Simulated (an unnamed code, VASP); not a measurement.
# MnS: VASP beside the unnamed code

Wanted: the spread between two codes on one cell, functional and k mesh. The start cell is built, not measured: As first built, before any earlier steps moved the atoms: it takes the MnSe structure with some of its atoms replaced by other elements, volume scaled by an estimate. The cell comes out of the VASP series on this material, whose earlier steps may have relaxed, scaled or displaced it; both programs get it as it stands.

Method: plane waves, with VASP 6.6.1 beside it; band structure at LDA, band structure at PBEsol and band structure at r2SCAN, in the unnamed code.

## (1) The structure

It takes space group Fm-3m (No. 225, cubic). The conventional cell has a = 5.112 Å, b = 5.112 Å, c = 5.112 Å, α = 90.00°, β = 90.00°, γ = 90.00°. Nearest to Mn lie 6 S at 2.56 Å. Nearest to S lie 6 Mn at 2.56 Å. As first built, before any earlier steps moved the atoms: sites of the MnSe structure (space group 225) filled with other elements, volume scaled by an estimate. Farther neighbours and most contacts between anions are not listed.

As a file:

```
Mn S
1.0
     0.00000    2.55584    2.55584
     2.55584    0.00000    2.55584
     2.55584    2.55584    0.00000
Mn S
1 1
Direct
  0.00000 0.00000 0.00000
  0.50000 0.50000 0.50000
```

## (2) VASP: band structure, LDA

The same path points are solved in both programs, so levels can be compared one by one.

Lines of VASP's logs that name or quote its potential files are left out.

INCAR

```
SYSTEM = MnS
PREC = Accurate
ENCUT = 400
EDIFF = 1E-06
NELM = 100
ISMEAR = 0
SIGMA = 0.02
LREAL = .FALSE.
ALGO = Normal
GGA = CA
NBANDS = 22
ISPIN = 2
MAGMOM = 4 0
LMAXMIX = 4
LORBIT = 11
LWAVE = .FALSE.
LCHARG = .FALSE.
KPAR = 4
```

POSCAR

```
MnS
1.0
    0.0000000000      2.5558353322      2.5558353322
    2.5558353322      0.0000000000      2.5558353322
    2.5558353322      2.5558353322      0.0000000000
Mn S
1 1
Direct
    0.0000000000      0.0000000000      0.0000000000
    0.5000000000      0.5000000000      0.5000000000
```

KPOINTS

```
Automatic mesh
0
Gamma
5 5 5
0 0 0
```

KPOINTS_OPT

```
Line mode
16
Line-mode
Reciprocal
  0.00000000   0.00000000   0.00000000 GAMMA
  0.50000000   0.00000000   0.50000000 X

  0.50000000   0.00000000   0.50000000 X
  0.50000000   0.25000000   0.75000000 W

  0.50000000   0.25000000   0.75000000 W
  0.37500000   0.37500000   0.75000000 K

  0.37500000   0.37500000   0.75000000 K
  0.00000000   0.00000000   0.00000000 GAMMA

  0.00000000   0.00000000   0.00000000 GAMMA
  0.50000000   0.50000000   0.50000000 L

  0.50000000   0.50000000   0.50000000 L
  0.62500000   0.25000000   0.62500000 U

  0.62500000   0.25000000   0.62500000 U
  0.50000000   0.25000000   0.75000000 W

  0.50000000   0.25000000   0.75000000 W
  0.50000000   0.50000000   0.50000000 L

  0.50000000   0.50000000   0.50000000 L
  0.37500000   0.37500000   0.75000000 K

  0.62500000   0.25000000   0.62500000 U
  0.50000000   0.00000000   0.50000000 X
```

The projector-augmented-wave data sets are Mn_pv and S (PBE family, release 64).

The run is started by

```
mpirun -np 4 vasp_std
```

Numbers of over 12 decimals in the logs are rounded to 6 here.

Output:

```text
[banner, memory and clock lines left out]
running    4 mpi-ranks, on    1 nodes
 distrk:  each k-point on    1 cores,    4 groups
 distr:  one band on    1 cores,    1 groups

 POSCAR found type information on POSCAR MnS
 POSCAR found :  2 types and       2 ions
|                                                                             |
|               ----> ADVICE to this user running VASP <----                  |
|                                                                             |
|     You enforced a specific xc type in the INCAR file but a different       |
|     [... a line on the potential file left out ...]
|     I HOPE YOU KNOW WHAT YOU ARE DOING!                                     |
|                                                                             |

 LDA part: xc-table for (Slater(with rela. corr.)+CA(PZ))
 , standard interpolation
 POSCAR, INCAR and KPOINTS ok, starting setup
 FFT: planning ... GRIDC
 FFT: planning ... GRID_SOFT
 FFT: planning ... GRID
 WAVECAR not read
 entering main loop
       N       E                     dE             d eps       ncg     rms          rms(c)
DAV:   1     0.137077028492E+03    0.13708E+03   -0.84898E+03   880   0.750E+02
DAV:   2    -0.983244076974E+01   -0.14691E+03   -0.13813E+03   982   0.243E+02
DAV:   3    -0.164189137804E+02   -0.65865E+01   -0.64725E+01  1012   0.571E+01
DAV:   4    -0.164794233881E+02   -0.60510E-01   -0.60497E-01   946   0.566E+00
DAV:   5    -0.164802164560E+02   -0.79307E-03   -0.79306E-03  1024   0.651E-01    0.121E+01
DAV:   6    -0.154612649922E+02    0.10190E+01   -0.55583E+00   996   0.274E+01    0.110E+01
DAV:   7    -0.152048438439E+02    0.25642E+00   -0.85928E-01   982   0.132E+01    0.526E+00
DAV:   8    -0.151975948565E+02    0.72490E-02   -0.25150E-02   952   0.111E+00    0.277E+00
DAV:   9    -0.151922495119E+02    0.53453E-02   -0.53361E-03  1120   0.703E-01    0.423E-01
DAV:  10    -0.151926396309E+02   -0.39012E-03   -0.20389E-03   958   0.427E-01    0.126E-01
DAV:  11    -0.151926452231E+02   -0.55922E-05   -0.14994E-04  1046   0.730E-02    0.863E-02
DAV:  12    -0.151926498899E+02   -0.46667E-05   -0.13854E-05  1012   0.280E-02    0.445E-02
DAV:  13    -0.151926509713E+02   -0.10815E-05   -0.17769E-06   904   0.117E-02    0.207E-02
DAV:  14    -0.151926516748E+02   -0.70344E-06   -0.54299E-07   544   0.809E-03
   1 F= -.15192652E+02 E0= -.15192607E+02  d E =-.902703E-04  mag=     4.1680
 Start KPOINTS_OPT (optional k-point list driver)
k-point batch [1-10\160]
       N       E                     dE             ncg
DAV:   1    -0.628081227341E+03   -0.25552E+04      888
DAV:   2    -0.208074932248E+04   -0.14527E+04      994
DAV:   3    -0.214384289970E+04   -0.63094E+02      958
DAV:   4    -0.214442185064E+04   -0.57895E+00      892
DAV:   5    -0.214442975262E+04   -0.79020E-02      940
DAV:   6    -0.214442992895E+04   -0.17633E-03      938
DAV:   7    -0.214442993343E+04   -0.44794E-05      916
DAV:   8    -0.214442993354E+04   -0.10939E-06      518
[...]
k-point batch [151-160\160]
       N       E                     dE             ncg
DAV:   1    -0.689799399192E+03   -0.73209E+04      880
DAV:   2    -0.213105808142E+04   -0.14413E+04      880
DAV:   3    -0.219495960939E+04   -0.63902E+02     1104
DAV:   4    -0.219563521898E+04   -0.67561E+00      988
DAV:   5    -0.219564506270E+04   -0.98437E-02     1048
DAV:   6    -0.219564530049E+04   -0.23779E-03     1050
DAV:   7    -0.219564530737E+04   -0.68755E-05     1066
DAV:   8    -0.219564530755E+04   -0.18387E-06      770
```

OUTCAR, selected parts (step 2):

```text
ion  position               nearest neighbor table
   1  0.000  0.000  0.000-   2 2.56   2 2.56   2 2.56   2 2.56   2 2.56   2 2.56
   2  0.500  0.500  0.500-   1 2.56   1 2.56   1 2.56   1 2.56   1 2.56   1 2.56

  LATTYP: Found a face centered cubic cell.
 ALAT       =     5.1116706644

 Subroutine GETGRP returns: Found 48 space group operations
 (whereof 48 operations were pure point group operations)

The static configuration has the point symmetry O_h .

 Found     10 irreducible k-points:

   k-points           NKPTS =     10   k-points in BZ     NKDIM =     10   number of bands    NBANDS=     22

   dimension x,y,z NGX =    24 NGY =   24 NGZ =   24
   dimension x,y,z NGXF=    48 NGYF=   48 NGZF=   48

   ENCUT  =  400.0 eV  29.40 Ry    5.42 a.u.   5.89  5.89  5.89*2*pi/ulx,y,z

   NELECT =      19.0000    total number of electrons

 k-points in reciprocal lattice and weights: Automatic mesh
   0.00000000  0.00000000  0.00000000       0.008
   0.20000000  0.00000000  0.00000000       0.064
   0.40000000  0.00000000  0.00000000       0.064
   0.20000000  0.20000000  0.00000000       0.048
   0.40000000  0.20000000  0.00000000       0.192
  -0.40000000  0.20000000  0.00000000       0.192
  -0.20000000  0.20000000  0.00000000       0.096
   0.40000000  0.40000000  0.00000000       0.048
  -0.40000000  0.40000000  0.00000000       0.096
  -0.40000000  0.40000000  0.20000000       0.192

 average (electrostatic) potential at core
       1 -67.5119       2 -85.1616

 E-fermi :   6.8782

 spin component 1
 k-point     1 :       0.0000    0.0000    0.0000
  band No.  band energies     occupation
    ...
      8       3.9509      1.00000
      9       3.9509      1.00000
     10       4.9886      1.00000
     11       4.9886      1.00000
     12       4.9886      1.00000
     13       9.0960      0.00000
     14      15.7807      0.00000
     15      15.7807      0.00000
     16      15.7807      0.00000
     17      17.5805      0.00000
    ...

 k-point     2 :       0.2000    0.0000    0.0000
  band No.  band energies     occupation
    ...
      8       4.0942      1.00000
      9       4.0942      1.00000
     10       4.6153      1.00000
     11       6.2324      1.00000
     12       6.2324      1.00000
     13      10.6851      0.00000
     14      14.0790      0.00000
     15      14.9644      0.00000
     16      14.9644      0.00000
     17      17.3166      0.00000
    ...

 k-point     3 :       0.4000    0.0000    0.0000
  band No.  band energies     occupation
    ...
      6       2.1354      1.00000
      7       2.1354      1.00000
      8       4.4469      1.00000
      9       4.4469      1.00000
     10       4.8305      1.00000
     11       7.5034      0.00000
     12       7.5034      0.00000
     13      10.0587      0.00000
     14      12.8033      0.00000
     15      12.8033      0.00000
    ...

 k-point     4 :       0.2000    0.2000    0.0000
  band No.  band energies     occupation
    ...
      8       3.6564      1.00000
      9       4.0529      1.00000
     10       5.2447      1.00000
     11       5.2447      1.00000
     12       5.6539      1.00000
     13      11.5495      0.00000
     14      13.5491      0.00000
     15      13.8223      0.00000
     16      15.8223      0.00000
     17      15.8223      0.00000
    ...

 k-point     5 :       0.4000    0.2000    0.0000
  band No.  band energies     occupation
    ...
      8       4.0356      1.00000
      9       4.4755      1.00000
     10       4.8507      1.00000
     11       5.8541      1.00000
     12       6.5065      1.00000
     13      10.7076      0.00000
     14      12.6202      0.00000
     15      14.4023      0.00000
     16      15.1745      0.00000
     17      18.0926      0.00000
    ...

 k-point     6 :      -0.4000    0.2000    0.0000
  band No.  band energies     occupation
    ...
      7       2.1221      1.00000
      8       4.4619      1.00000
      9       4.4889      1.00000
     10       4.8243      1.00000
     11       5.9577      1.00000
     12       7.0886      0.00000
     13      10.7571      0.00000
     14      12.6784      0.00000
     15      13.8232      0.00000
     16      15.3918      0.00000
    ...

  Total       -2.6278662     -2.6278662     -2.6278662      0.0000000      0.0000000     -0.0000000
  in kB     -126.0913309   -126.0913309   -126.0913309      0.0000000      0.0000000     -0.0000000
  external PRESSURE =    -126.0913309 kB  Pullay stress =       0.0000000 kB

  energy-cutoff  :      400.00
  volume of cell :       33.39
      direct lattice vectors                 reciprocal lattice vectors
     0.000000000  2.555835332  2.555835332    -0.195630757  0.195630757  0.195630757
     2.555835332  0.000000000  2.555835332     0.195630757 -0.195630757  0.195630757
     2.555835332  2.555835332  0.000000000     0.195630757  0.195630757 -0.195630757

 POSITION                                       TOTAL-FORCE (eV/Angst)
 -----------------------------------------------------------------------------------
      0.00000      0.00000      0.00000         0.000000     -0.000000      0.000000
      2.55584      2.55584      2.55584        -0.000000      0.000000      0.000000
 -----------------------------------------------------------------------------------
    total drift:                                0.000000     -0.000000     -0.000000

  FREE ENERGIE OF THE ION-ELECTRON SYSTEM (eV)
  ---------------------------------------------------
  free  energy   TOTEN  =       -15.1926516748 eV

  energy  without entropy=      -15.1925614044  energy(sigma->0) =      -15.19260654

 total charge
# of ion       s       p       d       tot
------------------------------------------
    1        0.232   6.181   5.011  11.424
    2        1.323   2.337   0.000   3.660
--------------------------------------------------
tot          1.555   8.517   5.011  15.084

 magnetization (x)
# of ion       s       p       d       tot
------------------------------------------
    1        0.044   0.032   3.756   3.833
    2        0.025   0.033   0.000   0.058
--------------------------------------------------
tot          0.070   0.065   3.756   3.891

[... 6 further parts left out ...]
```

The cell holds one magnetic atom, so no antiferromagnetic order fits into it. Experiment finds antiferromagnetic order in this phase (below 150 K, arxiv:1108.4537), so this ferromagnetic run describes another state. At this level the cell is under a tension of 12.6 GPa, so at these settings it is away from equilibrium.

## (3) the unnamed code: band structure, LDA

The unnamed code runs on its default PAW (the set named soft_2) files.

The same cell, functional (in two slightly different forms), mesh and smearing now go to the unnamed code, which takes its cutoff from its data sets.

input.yaml

```yaml
crystal:
  lattice:
    - [0.0, 2.5558353322, 2.5558353322]
    - [2.5558353322, 0.0, 2.5558353322]
    - [2.5558353322, 2.5558353322, 0.0]
  atoms:
    - { symbol: Mn, position: [0.0, 0.0, 0.0], spin: 4.0 }
    - { symbol: S, position: [0.5, 0.5, 0.5] }
hamiltonian:
  xc: lda
  pseudopotentials: { kind: paw }
magnetization:
  spin_polarized: true
kpoints:
  mp_grid: { grid: [5, 5, 5] }
  band_path:
    path:
      - [0.0, 0.0, 0.0]
      - [0.16667, 0.0, 0.16667]
      - [0.33333, 0.0, 0.33333]
      - [0.5, 0.0, 0.5]
      - [0.5, 0.08333, 0.58333]
      - [0.5, 0.18333, 0.68333]
      - [0.5, 0.25, 0.75]
      - [0.45, 0.3, 0.75]
      - [0.40833, 0.34167, 0.75]
      - [0.35, 0.35, 0.7]
      - [0.225, 0.225, 0.45]
      - [0.075, 0.075, 0.15]
      - [0.03333, 0.03333, 0.03333]
      - [0.23333, 0.23333, 0.23333]
      - [0.4, 0.4, 0.4]
      - [0.51667, 0.46667, 0.51667]
      - [0.55833, 0.38333, 0.55833]
      - [0.60833, 0.28333, 0.60833]
      - [0.60833, 0.25, 0.64167]
      - [0.55833, 0.25, 0.69167]
      - [0.51667, 0.25, 0.73333]
      - [0.5, 0.3, 0.7]
      - [0.5, 0.38333, 0.61667]
      - [0.5, 0.48333, 0.51667]
      - [0.475, 0.475, 0.55]
      - [0.425, 0.425, 0.65]
      - [0.38333, 0.38333, 0.73333]
      - [0.59167, 0.18333, 0.59167]
      - [0.55, 0.1, 0.55]
      - [0.5, 0.0, 0.5]
    npoints: 1
scf:
  occupations: { method: gaussian, width: 0.02 }
  n_extra_bands: 7
output:
  forces: true
  stress: true
  eigenvalues: true
```

The run is started by

```
dft run input.yaml --threads 2 --pin off --max-ram 4608MiB --backend cpu --events-out ev --progress --plain --runs-dir out
```

Output:

```text
scf.n_extra_bands = 7 over 11 filled bands (N_el = 21.0): the run solves 18 bands
Engine: dft, aarch64-unknown-linux-gnu
Pseudopotentials: kind: paw
Pseudopotential: Mn, paw, valence charge 15, recommended cutoff 420 eV (normal), Mn.paw
Pseudopotential: S, paw, valence charge 6, recommended cutoff 420 eV (normal), S.paw
Functional definition: SPW92
  exchange = slater_x
  correlation = pw_c
Crystal: 2 atoms, lattice volume = 33.391 Å³
Basis set: ecut = 420 eV, 645 PW (Γ)
Bands: 18, of which v1, the nominal top of the filled ones, is band 11 counted from 1 (10 counted from 0)
Symmetry: 48 space group operations
Space group: Fm-3m (ITA 225), of the structure as read, at distance tolerance 3.2e-5 Å
Magnetic group: BNS 225.116 (UNI 1618), of the structure as read, at distance tolerance 3.2e-5 Å
k-points: 10 of 125
Non-local potential: Mn, projectors of the file, l = 0: 3, l = 1: 2, l = 2: 3, l = 3: 1
Non-local potential: S, projectors of the file, l = 0: 2, l = 1: 2, l = 2: 2
PAW form: soft (Blöchl's): semilocal exchange-correlation on the pseudo side does not see the compensation charge
PAW frozen core: Mn, regenerated for the run's functional, and the local potential with it (the file was generated under x = pbe(κ = 0.804, μ = 0.219515), c = pbe(β = 0.066725))
PAW frozen core: S, regenerated for the run's functional, and the local potential with it (the file was generated under x = pbe(κ = 0.804, μ = 0.219515), c = pbe(β = 0.066725))
PAW one-centre angular grid: Mn, 590 points (default); XC on 64 Gauss nodes
PAW one-centre angular grid: S, 110 points (default); XC on 64 Gauss nodes
Initial density: superposition of atomic densities (chi_scale 0.1, normalization cell, long waves kept (reshape's long-wave potential 0.00 eV rms))
Starting moments: Σ|m| = 4 μB on 1 of 2 sites
Initial wavefunctions: pseudopotential atomic-orbital guess
Functional: x = slater, c = lda
SCF iter   1: F=—  HF=-4710.884633 eV  |F-HF|=—  |Δ(HF+E_count)|=         —  Δρ=6.29e-2 (↑6.29e-2 ↓1.88e-2)  dr2=2.03e0  dr2_m=1.83e-1  M=4.168 μB ∫|m|=4.169 μB  β_m=0.30  ethr=3.10e-3  ⟨swp⟩=4.5  Hψ=1669  notcnv=0
Mixer restart at iter 1: flushing history
preconditioner: auto → Kerker (q_TF=auto, 2.525 Å⁻¹)  [metal: Δε(μ)=0.000 eV  Ē_g=10.403 eV  σ=0.020 eV  W_gap=0.00  n_scr=14 (ndim 8)  ℏωp=23.2 eV  f_vac=0.000  D(μ)=0.45/eV (n_scr^D=0)]
spin=Collinear: Kerker preconditioning applied to the charge; magnetization (m = ρ↑ − ρ↓) channel mixes plain (no charge-response kernel on spin).
SCF iter   2: F=—  HF=-4711.109117 eV  |F-HF|=—  |Δ(HF+E_count)|=   2.24e-1  Δρ=2.94e-2 (↑2.94e-2 ↓1.09e-2)  dr2=5.63e-1  dr2_m=4.36e-2  M=4.168 μB ∫|m|=4.169 μB  β_m=0.43  ethr=3.10e-3  ⟨swp⟩=2.1  Hψ=685  notcnv=0  defer=45
SCF iter   3: F=—  HF=-4711.291657 eV  |F-HF|=—  |Δ(HF+E_count)|=   1.83e-1  Δρ=7.73e-3 (↑7.73e-3 ↓6.33e-3)  dr2=8.68e-2  dr2_m=1.21e-3  M=4.168 μB ∫|m|=4.169 μB  β_m=0.63  ethr=2.68e-3  ⟨swp⟩=2.0  Hψ=516  notcnv=0  defer=47
SCF iter   4: F=—  HF=-4711.285370 eV  |F-HF|=—  |Δ(HF+E_count)|=   6.29e-3  Δρ=5.39e-3 (↑5.39e-3 ↓2.05e-3)  dr2=8.45e-3  dr2_m=1.38e-3  M=4.168 μB ∫|m|=4.169 μB  β_m=0.81  ethr=4.13e-4  ⟨swp⟩=2.5  Hψ=667  notcnv=0  defer=43
SCF iter   5: F=—  HF=-4711.291269 eV  |F-HF|=—  |Δ(HF+E_count)|=   5.90e-3  Δρ=7.32e-4 (↑7.32e-4 ↓7.11e-4)  dr2=4.90e-4  dr2_m=1.00e-6  M=4.168 μB ∫|m|=4.169 μB  β_m=0.91  ethr=4.02e-5  ⟨swp⟩=3.0  Hψ=669  notcnv=0  defer=38
SCF iter   6: F=—  HF=-4711.291308 eV  |F-HF|=—  |Δ(HF+E_count)|=   3.82e-5  Δρ=1.91e-4 (↑1.91e-4 ↓1.38e-4)  dr2=3.14e-5  dr2_m=5.33e-7  M=4.168 μB ∫|m|=4.169 μB  β_m=0.95  ethr=2.33e-6  ⟨swp⟩=2.5  Hψ=589  notcnv=0  defer=38
SCF iter   7: F=—  HF=-4711.291306 eV  |F-HF|=—  |Δ(HF+E_count)|=   1.78e-6  Δρ=5.95e-5 (↑5.95e-5 ↓3.42e-5)  dr2=2.41e-6  dr2_m=8.24e-8  M=4.168 μB ∫|m|=4.169 μB  β_m=0.98  ethr=1.49e-7  ⟨swp⟩=2.2  Hψ=480  notcnv=0  defer=38
SCF iter   8: F=—  HF=-4711.291306 eV  |F-HF|=—  |Δ(HF+E_count)|=   7.66e-8  Δρ=1.22e-5 (↑1.22e-5 ↓8.20e-6)  dr2=1.10e-7  dr2_m=2.26e-9  M=4.168 μB ∫|m|=4.169 μB  β_m=0.99  ethr=1.15e-8  ⟨swp⟩=1.9  Hψ=456  notcnv=0  defer=38
SCF iter   9: F=-4711.291306 eV  HF=-4711.291306 eV  |F-HF|=2.11e-10  |Δ(HF+E_count)|=   1.93e-9  Δρ=6.65e-7 (↑6.65e-7 ↓6.30e-7)  dr2=3.62e-10  dr2_m=4.85e-12  M=4.168 μB ∫|m|=4.169 μB  ethr=4.76e-10  ⟨swp⟩=7.2  Hψ=1643  notcnv=0
SCF 1 converged in 9 iterations: F = -4711.291306 eV  dr2 = 3.62e-10
  greatest PAW one-centre occupation: 1.004 electrons in one spin orbital (limit 2), on the Mn atom at site 0 (counted from 0), in its partial waves of l = 1
NSCF: frozen V_eff on 30 k-points
SCF converged after 9 iterations
Magnetization: 4.1680 μB (12.5840 up, 8.4160 down)
Absolute magnetization: 4.1694 μB (∫|ρ↑−ρ↓|, with the PAW one-centre terms)
Spin contamination: 0.0467 ħ² per cell (⟨S²⟩ above its minimum at these occupations)
Per-site moments (μB) at R_I (Å): [(3.781116, 1.054282), (0.081446, 1.054282)]
Free energy (F): -4711.291306 eV
Harris-Foulkes:  -4711.291306 eV  (|F-HF|=2.11e-10)
Internal energy: -4711.291215 eV  (E = F + TS)
E sigma→0 (E₀):  -4711.291261 eV
Entropy (-TS):   -0.000090 eV (-0.045 meV/atom)
Fermi energy:    10.843969 eV
--- Per-component energies (eV) ---
  E_band       = -283.322361
  E_kinetic    = 407.845117
  E_local      = -2404.216370  (includes V_loc(G=0)·N_el)
  E_nonlocal   = 283.831808
  E_hartree    = 985.854755
  E_xc         = -206.606960
  E_vxc        = -229.737853  (∫ρ·V_xc dr)
  E_paw        = -1816.767180  (= ΣΔE_a)
  E_vpaw       = -312.754566  (= ΣTr[D̂ρ^β])
  E_aug_tail   = -0.000009  (compensation charges beyond the density's cutoff)
  E_ewald      = -1961.769527
  E_core_change = 0.537151  (= ΣΔE_core)
  E_smearing   = -0.000090  (= −TS)
  E_closure    = 0.000000  (closes the sum)
  Σ components = -4711.291306   (vs F -4711.291306, Δ=0.00e0)
--- Forces (eV/Å), atoms counted from 1 ---
  atom   1  Mn    -0.00000000     0.00000000    -0.00000000
  atom   2  S      0.00000000    -0.00000000    -0.00000000
  max |Σ_I F_I| component: 2.24e-30 eV/Å
--- Stress (GPa, compression-positive) ---
      -12.371252      -0.000000       0.000000
        0.000000     -12.371252       0.000000
        0.000000       0.000000     -12.371252
  P = ⅓ Tr σ = -12.3713 GPa (-123.713 kbar)
--- Band table (eV; the first three rows and the last of 20) ---
  k-point 0 ↑: bands = [... 7 lower, 7.7289, 7.7936, 7.7936, 8.8709, 8.8709, 8.8709, 12.9240, 19.5001, ... 3 higher]
  k-point 1 ↑: bands = [... 7 lower, 6.7815, 7.9373, 7.9373, 8.4654, 10.0996, 10.0996, 14.5207, 17.8801, ... 3 higher]
  k-point 2 ↑: bands = [... 7 lower, 5.9963, 8.2909, 8.2909, 8.6759, 11.3696, 11.3696, 13.8929, 16.5739, ... 3 higher]
  k-point 9 ↓: bands = [... 7 lower, 6.8032, 11.1660, 11.7383, 11.7855, 12.0638, 12.5719, 16.0053, 17.8008, ... 3 higher]
```

It took 2.2 s on 2 threads of Arm Neoverse N1, shared host; peak memory 0.28 GiB; 3.6 s of CPU time.

Reading the cycles: dr2 is the Hartree energy of the density residual (eV), the measure of convergence; HF is the Harris–Foulkes estimate of the energy, which meets the free energy F at convergence.

(Part 1 of 2 ends here.)

[Lines on the potential files, build, host, timing and source positions are cut from VASP's logs without a mark.]

[Logs are printed without paths, hosts, clocks, repeated set-up lines and the standing remarks that a program may print on its own settings, such as how far it seeks lower states.]

[Hosts, paths, dates, database ids (printed as entryN), source tags and the programs' standing remarks are cut or masked in the printed files.]
